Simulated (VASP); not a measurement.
# TiNbB2 (Amm2) in VASP: further runs

One crystal, TiNbB2, is run at these levels: LDA; tasks: single point, relaxation of cell and atoms.

Program: VASP 6.6.1. These are calculated values, not measurements. Logs are shortened: lines on timing, memory, paths and dates and some standing lists are left out, and cuts for length are marked.

### Step 1. The structure

Symmetry: Amm2, No. 38, orthorhombic system. Conventional cell: a = 3.066 Å, b = 3.236 Å, c = 8.530 Å, α = 90.00°, β = 90.00°, γ = 90.00°. Ti (site symmetry mm2) has 7 B at 2.34 to 2.55 Å as nearest neighbours. Nb (site symmetry mm2) is surrounded by 7 B at 2.36 to 2.51 Å. B (site symmetry mm2) is surrounded by 2 B at 1.82 Å. Around B (site symmetry mm2) lie 2 B at 1.82 Å.

The cell comes from a database or a generator and needn't be the stable form of this composition.

### Step 2. Single point, LDA

INCAR reads:

```
SYSTEM = TiNbB2
PREC     = Accurate       ! precision mode
ENCUT    = 520            ! plane-wave cutoff, eV
EDIFF    = 1E-6           ! SCF threshold, eV
ISMEAR   = 0              ! smearing method
SIGMA    = 0.1            ! smearing width, eV
LREAL    = .FALSE.        ! projectors in reciprocal space
LASPH    = .TRUE.         ! aspherical terms in the spheres
NELM     = 100            ! most SCF steps
ALGO     = Normal         ! electronic algorithm
ISIF     = 2              ! what is computed and relaxed
LWAVE    = .FALSE.        ! write WAVECAR
LCHARG   = .FALSE.        ! write CHGCAR
GGA      = CA             ! functional
NBANDS   = 24             ! bands
```

KPOINTS reads:

```
regular mesh
0
G
  6 6 6
  0 0 0
```

POSCAR reads:

```
TiNbB2
1.0
    3.0664471662      0.0000000000      0.0000000000
    0.0000000000      1.6181672675      4.2648566940
    0.0000000000     -1.6181672675      4.2648566940
Ti Nb B
1 1 2
Direct
    0.0000000000      0.1441408271      0.1441408271
    0.5000000000      0.8536338528      0.8536338528
    0.5000000000      0.5588804107      0.5588804107
    0.0000000000      0.4433449094      0.4433449094
```

Potentials or basis: VASP PAW LDA potentials, release 64 (Ti_sv, Nb_sv, B).

Run with:

```bash
cat potpaw_LDA.64/Ti_sv/POTCAR potpaw_LDA.64/Nb_sv/POTCAR potpaw_LDA.64/B/POTCAR > POTCAR
mpirun -np 1 vasp_std > vasp.out
```

OUTCAR:

```text
SYSTEM = TiNbB2
   PREC = Accurate
   ENCUT = 520
   EDIFF = 1E-6
   ISMEAR = 0
   LREAL = .FALSE.
   LASPH = .TRUE.
   NELM = 100
   ISIF = 2
   GGA = CA

 ion  position               nearest neighbor table
   1  0.000  0.144  0.144-   3 2.34   3 2.34   3 2.34   3 2.34   4 2.36   4 2.36   2 2.86   2 2.86
                             2 2.86   2 2.86   2 2.91   2 2.91
   2  0.500  0.854  0.854-   4 2.36   4 2.36   4 2.36   4 2.36   3 2.38   3 2.38   3 2.51   1 2.86
                             1 2.86   1 2.86   1 2.86   1 2.91   1 2.91
   3  0.500  0.559  0.559-   4 1.82   4 1.82   1 2.34   1 2.34   1 2.34   1 2.34   2 2.38   2 2.38
                             2 2.51
   4  0.000  0.443  0.443-   3 1.82   3 1.82   1 2.36   1 2.36   2 2.36   2 2.36   2 2.36   2 2.36

  LATTYP: Found a base centered orthorhombic cell.
 ALAT       =     3.2363345350
 B/A-ratio  =     2.6356092968
 C/A-ratio  =     0.9475062399

  Lattice vectors:

 A1 = (   0.0000000000,   1.6181672675,  -4.2648566940)
 A2 = (   0.0000000000,   1.6181672675,   4.2648566940)
 A3 = (   3.0664471662,   0.0000000000,   0.0000000000)

Analysis of symmetry for initial positions (statically):
=====================================================================
 Subroutine PRICEL returns:
 Original cell was already a primitive cell.

 Routine SETGRP: Setting up the symmetry group for a
 base centered orthorhombic supercell.

 Subroutine GETGRP returns: Found  4 space group operations
 (whereof  4 operations were pure point group operations)
 out of a pool of  8 trial point group operations.

The static configuration has the point symmetry C_2v.

Analysis of symmetry for dynamics (positions and initial velocities):
=====================================================================
 Subroutine PRICEL returns:
 Original cell was already a primitive cell.

 Routine SETGRP: Setting up the symmetry group for a
 base centered orthorhombic supercell.

 Subroutine GETGRP returns: Found  4 space group operations
 (whereof  4 operations were pure point group operations)
 out of a pool of  8 trial point group operations.

The dynamic configuration has the point symmetry C_2v.

 Subroutine INISYM returns: Found  4 space group operations
 (whereof  4 operations are pure point group operations),
 and found     1 'primitive' translations

----------------------------------------------------------------------------------------

                                     Primitive cell

  volume of cell :      42.3246
[... 95 lines left out ...]
   EDIFFG = 0.1E-04   stopping-criterion for IOM
   NSW    =      0    number of steps for IOM
   IBRION =     -1    ionic relax: 0-MD 1-quasi-New 2-CG
   NFREE  =      0    steps in history (QN), initial steepest desc. (CG)
   ISIF   =      2    stress and relaxation
   ISYM   =      2    0-nonsym 1-usesym 2-fastsym
   POTIM  = 0.5000    time-step for ionic-motion
   TEBEG  =    0.0;   TEEND  =   0.0 temperature during run
   PSTRESS=    0.0 pullay stress
   NELECT =      31.0000    total number of electrons
   NUPDOWN=      -1.0000    fix difference up-down
   EMIN   =  10.00;   EMAX   =-10.00  energy-range for DOS
   EFERMI =   0.00;   METHOD = LEGACY
   ISMEAR =     0;   SIGMA  =   0.10  broadening in eV -4-tet -1-fermi 0-gaus
   EFERMI_NEDOS =   21; number of points for ismear=-14 and -15
   IALGO  =     38    algorithm
   IMIX   =      4    mixing-type and parameters
     AMIX     =   0.40;   BMIX     =  1.00
     AMIX_MAG =   1.60;   BMIX_MAG =  1.00
  volume/ion in A,a.u.               =      10.58        71.41
  Fermi-wavevector in a.u.,A,eV,Ry     =   1.475698  2.788666 29.629215  2.177686
  Thomas-Fermi vector in A             =   2.590316
   LORBIT       =      0    0 simple, 1 ext, 2 COOP (PROOUT), +10 PAW based schemes
   GGA     = CA    functional components
   LHFCALC =     F    Hartree Fock is set to
   AEXX    =    0.0000 exact exchange contribution
   IVDW    =     0    specifies the selected vdW correction
   LEPSILON=     F    determine dielectric tensor
   LRPA    =     F    only Hartree local field effects (RPA)
 non-spin polarized calculation
 Gauss-broadening in eV      SIGMA  =   0.10
  energy-cutoff  :      520.00
  volume of cell :       42.32
 maximum number of plane-waves:      1154
 NGX is ok and might be reduce to    24
   NGX = 11   NGY = 17   NGZ = 17

 number of electron      31.0000003 magnetization

 Free energy of the ion-electron system (eV)
  ---------------------------------------------------
  ext. energy  EPLUGINS =         0.00000000
  ---------------------------------------------------
  free energy    TOTEN  =       -38.21770528 eV

  energy without entropy =      -38.20755216  energy(sigma->0) =      -38.21262872

 E-fermi :  10.3297     XC(G=0): -13.0447

 val. band max:       10.3096279709   @ k =   0.1667   0.5000   0.1667
 cond. band min:      10.3324167902   @ k =   0.0000   0.3333   0.1667
 fundamental gap:      0.0227888193
 Fermi energy:        10.3296788466

 k-point     1 :       0.0000    0.0000    0.0000
  band No.  band energies     occupation
      1     -45.0852      2.00000
      2     -43.5442      2.00000
      3     -21.8591      2.00000
      4     -21.7443      2.00000
      5     -21.6050      2.00000
      6     -19.8086      2.00000
[... 637 lines left out ...]
     23      17.6766      0.00000
     24      17.9011      0.00000

 [... further k-points ...]

------------------------ aborting loop because EDIFF is reached ----------------------------------------

  FORCE on cell =-STRESS in cart. coord.  units (eV):
  Direction    XX          YY          ZZ          XY          YZ          ZX
  --------------------------------------------------------------------------------------
  -------------------------------------------------------------------------------------
  Total        0.0055183      0.0421299     -0.0165402      0.0000000      0.0000000      0.0000000
  in kB        0.2088920      1.5948060     -0.6261197      0.0000000      0.0000000      0.0000000
  external PRESSURE =       0.3925261 kB  Pullay stress =       0.0000000 kB

 VOLUME and BASIS-vectors are now :
 -----------------------------------------------------------------------------
  energy-cutoff  :      520.00
  volume of cell :       42.32
      direct lattice vectors                 reciprocal lattice vectors
     3.066447166  0.000000000  0.000000000     0.326110298  0.000000000  0.000000000
     0.000000000  1.618167268  4.264856694     0.000000000  0.308991542  0.117237233
     0.000000000 -1.618167268  4.264856694     0.000000000 -0.308991542  0.117237233

 POSITION                                       TOTAL-FORCE (eV/Angst)
 -----------------------------------------------------------------------------------
      0.00000      0.00000      1.22948         0.000000      0.000000      0.015454
      1.53322      0.00000      7.28125         0.000000      0.000000     -0.002838
      1.53322      0.00000      4.76709         0.000000      0.000000     -0.001750
      0.00000      0.00000      3.78161         0.000000      0.000000     -0.010866
 -----------------------------------------------------------------------------------
    total drift:                                0.000000     -0.000000      0.000191

  FREE ENERGIE OF THE ION-ELECTRON SYSTEM (eV)
  ---------------------------------------------------
  free  energy   TOTEN  =       -38.2177052821 eV

  energy  without entropy=      -38.2075521621  energy(sigma->0) =      -38.21262872
```

stdout:

```text
POSCAR found type information on POSCAR TiNbB
 POSCAR found :  3 types and       4 ions
 scaLAPACK will be used
 LDA part: xc-table for (Slater(with rela. corr.)+CA(PZ))
 , standard interpolation
 POSCAR, INCAR and KPOINTS ok, starting setup
 FFT: planning ... GRIDC
 FFT: planning ... GRID_SOFT
 FFT: planning ... GRID
 WAVECAR not read
 entering main loop
```

Run time: 69 s. Hardware: 1 thread of AMD EPYC 7R13 (Zen 3), shared host; peak memory 0.16 GiB.

Results:

```
Free energy            : -38.2177 eV
Pressure               : 0.0 GPa
Largest force          : 0.015 eV/Å
Band gap on the k mesh : none (metal or under the smearing width)
```

Forces on the atoms (eV/Å):
```
Ti   0.000  0.000  0.015
Nb   0.000  0.000 -0.003
B    0.000  0.000 -0.002
B    0.000  0.000 -0.011
```

Stress tensor (GPa, compression positive):
```
 0.02  0.00  0.00
 0.00  0.16  0.00
 0.00  0.00 -0.06
```

Levels at points of the mesh, in eV from the Fermi level:
```csv
k point,band 14,band 15,band 16,band 17,band 18,band 19
"(0.00, 0.00, 0.00)",-2.02,0.08,1.07,1.60,2.15,2.95
"(0.50, 0.00, 0.00)",-2.27,-1.30,-0.69,3.42,3.67,3.72
"(0.00, 0.50, 0.00)",-1.58,-0.05,0.17,1.59,2.29,2.91
"(0.50, 0.50, 0.00)",-2.23,-0.52,-0.27,3.26,3.82,3.94
"(0.00, 0.50, 0.50)",-2.31,-0.50,1.68,2.17,2.75,3.03
"(0.50, 0.50, 0.50)",-0.96,-0.65,-0.15,0.99,1.23,1.97
```

### Step 3. Relaxation of cell and atoms, LDA

This run uses another cell than the first one, of 11.07 Å³/atom, 1.046 times its volume.

INCAR reads:

```
SYSTEM = TiNbB2
ALGO     = Normal         ! electronic algorithm
EDIFF    = 1E-6           ! SCF threshold, eV
EDIFFG   = -0.05          ! ionic threshold
ENCUT    = 600            ! plane-wave cutoff, eV
GGA      = CA             ! functional
IBRION   = 2              ! ionic algorithm
ISIF     = 3              ! what is computed and relaxed
ISMEAR   = 0              ! smearing method
LASPH    = .TRUE.         ! aspherical terms in the spheres
LCHARG   = .FALSE.        ! write CHGCAR
LREAL    = .FALSE.        ! projectors in reciprocal space
LWAVE    = .FALSE.        ! write WAVECAR
NELM     = 100            ! most SCF steps
NSW      = 100            ! ionic steps
PREC     = Accurate       ! precision mode
SIGMA    = 0.1            ! smearing width, eV
```

KPOINTS reads:

```
k-points
0
G
  6 6 6
  0 0 0
```

POSCAR reads:

```
TiNbB2
1.0
    3.1004604000      0.0000000000      0.0000000000
    0.0000000000      1.6483866800      4.3320958200
    0.0000000000     -1.6483866800      4.3320958200
Ti Nb B
1 1 2
Direct
    0.0000000000      0.1445118500      0.1445118500
    0.5000000000      0.8536045900      0.8536045900
    0.5000000000      0.5584113300      0.5584113300
    0.0000000000      0.4434722300      0.4434722300
```

Potentials or basis: VASP PAW LDA potentials, release 64 (Ti_sv, Nb_sv, B).

Run with:

```bash
cat potpaw_LDA.64/Ti_sv/POTCAR potpaw_LDA.64/Nb_sv/POTCAR potpaw_LDA.64/B/POTCAR > POTCAR
mpirun -np 1 vasp_std > vasp.out
```

It took 4.8 min on 1 thread of AMD EPYC 7R13 (Zen 3), shared host; peak memory 0.18 GiB.

The run converged. Its results:

| Property | Result |
| --- | --- |
| Free energy | -38.2203 eV |
| Relaxed volume | 10.59 Å³/atom |
| Relaxed cell | a = 3.066 Å, b = 4.562 Å, c = 4.562 Å, α = 41.58°, β = 90.00°, γ = 90.00° |
| Space group after relaxing (to 0.05 Å) | Amm2 (No. 38) |
| Energy gained by relaxing | 17.2 meV/atom |
| Ionic steps | 5 |
| Pressure after relaxing | 0.0 GPa |
| Largest force after relaxing | 0.027 eV/Å |
| Band gap on the k mesh | none (metal or under the smearing width) |

Forces on the atoms (eV/Å):
```
Ti   0.000  0.000  0.000
Nb   0.000  0.000 -0.008
B    0.000  0.000  0.027
B    0.000  0.000 -0.020
```

Step by step:
```
step  energy change (eV)  largest force (eV/Å)  pressure (GPa)  volume (Å³)
   1              0.0000                0.2027          -10.78        44.28
   2              0.0921                0.5969           19.75        39.68
   3             -0.0678                0.0857           -0.25        42.40
   4             -0.0678                0.0896            0.01        42.36
   5             -0.0686                0.0272           -0.01        42.34
```

Final structure:
```
Ti Nb B
1.0
     3.06640    0.00000    0.00000
     0.00000    1.61896    4.26461
     0.00000   -1.61896    4.26461
Ti Nb B
1 1 2
Direct
  0.00000 0.14424 0.14424
  0.50000 0.85368 0.85368
  0.50000 0.55868 0.55868
  0.00000 0.44341 0.44341
```

Levels at points of the mesh, in eV from the Fermi level:
| k point | band 14 | band 15 | band 16 | band 17 | band 18 | band 19 |
| --- | --- | --- | --- | --- | --- | --- |
| (0.00, 0.00, 0.00) | -2.03 | 0.08 | 1.07 | 1.60 | 2.14 | 2.95 |
| (0.50, 0.00, 0.00) | -2.27 | -1.30 | -0.69 | 3.42 | 3.67 | 3.72 |
| (0.00, 0.50, 0.00) | -1.58 | -0.04 | 0.17 | 1.58 | 2.29 | 2.91 |
| (0.50, 0.50, 0.00) | -2.23 | -0.52 | -0.27 | 3.25 | 3.82 | 3.93 |
| (0.00, 0.50, 0.50) | -2.31 | -0.50 | 1.68 | 2.17 | 2.75 | 3.03 |
| (0.50, 0.50, 0.50) | -0.96 | -0.64 | -0.15 | 0.98 | 1.22 | 1.99 |

Caveat: the relaxation stopped at a loose force limit of 0.05 eV/Å, so its end isn't a converged minimum.
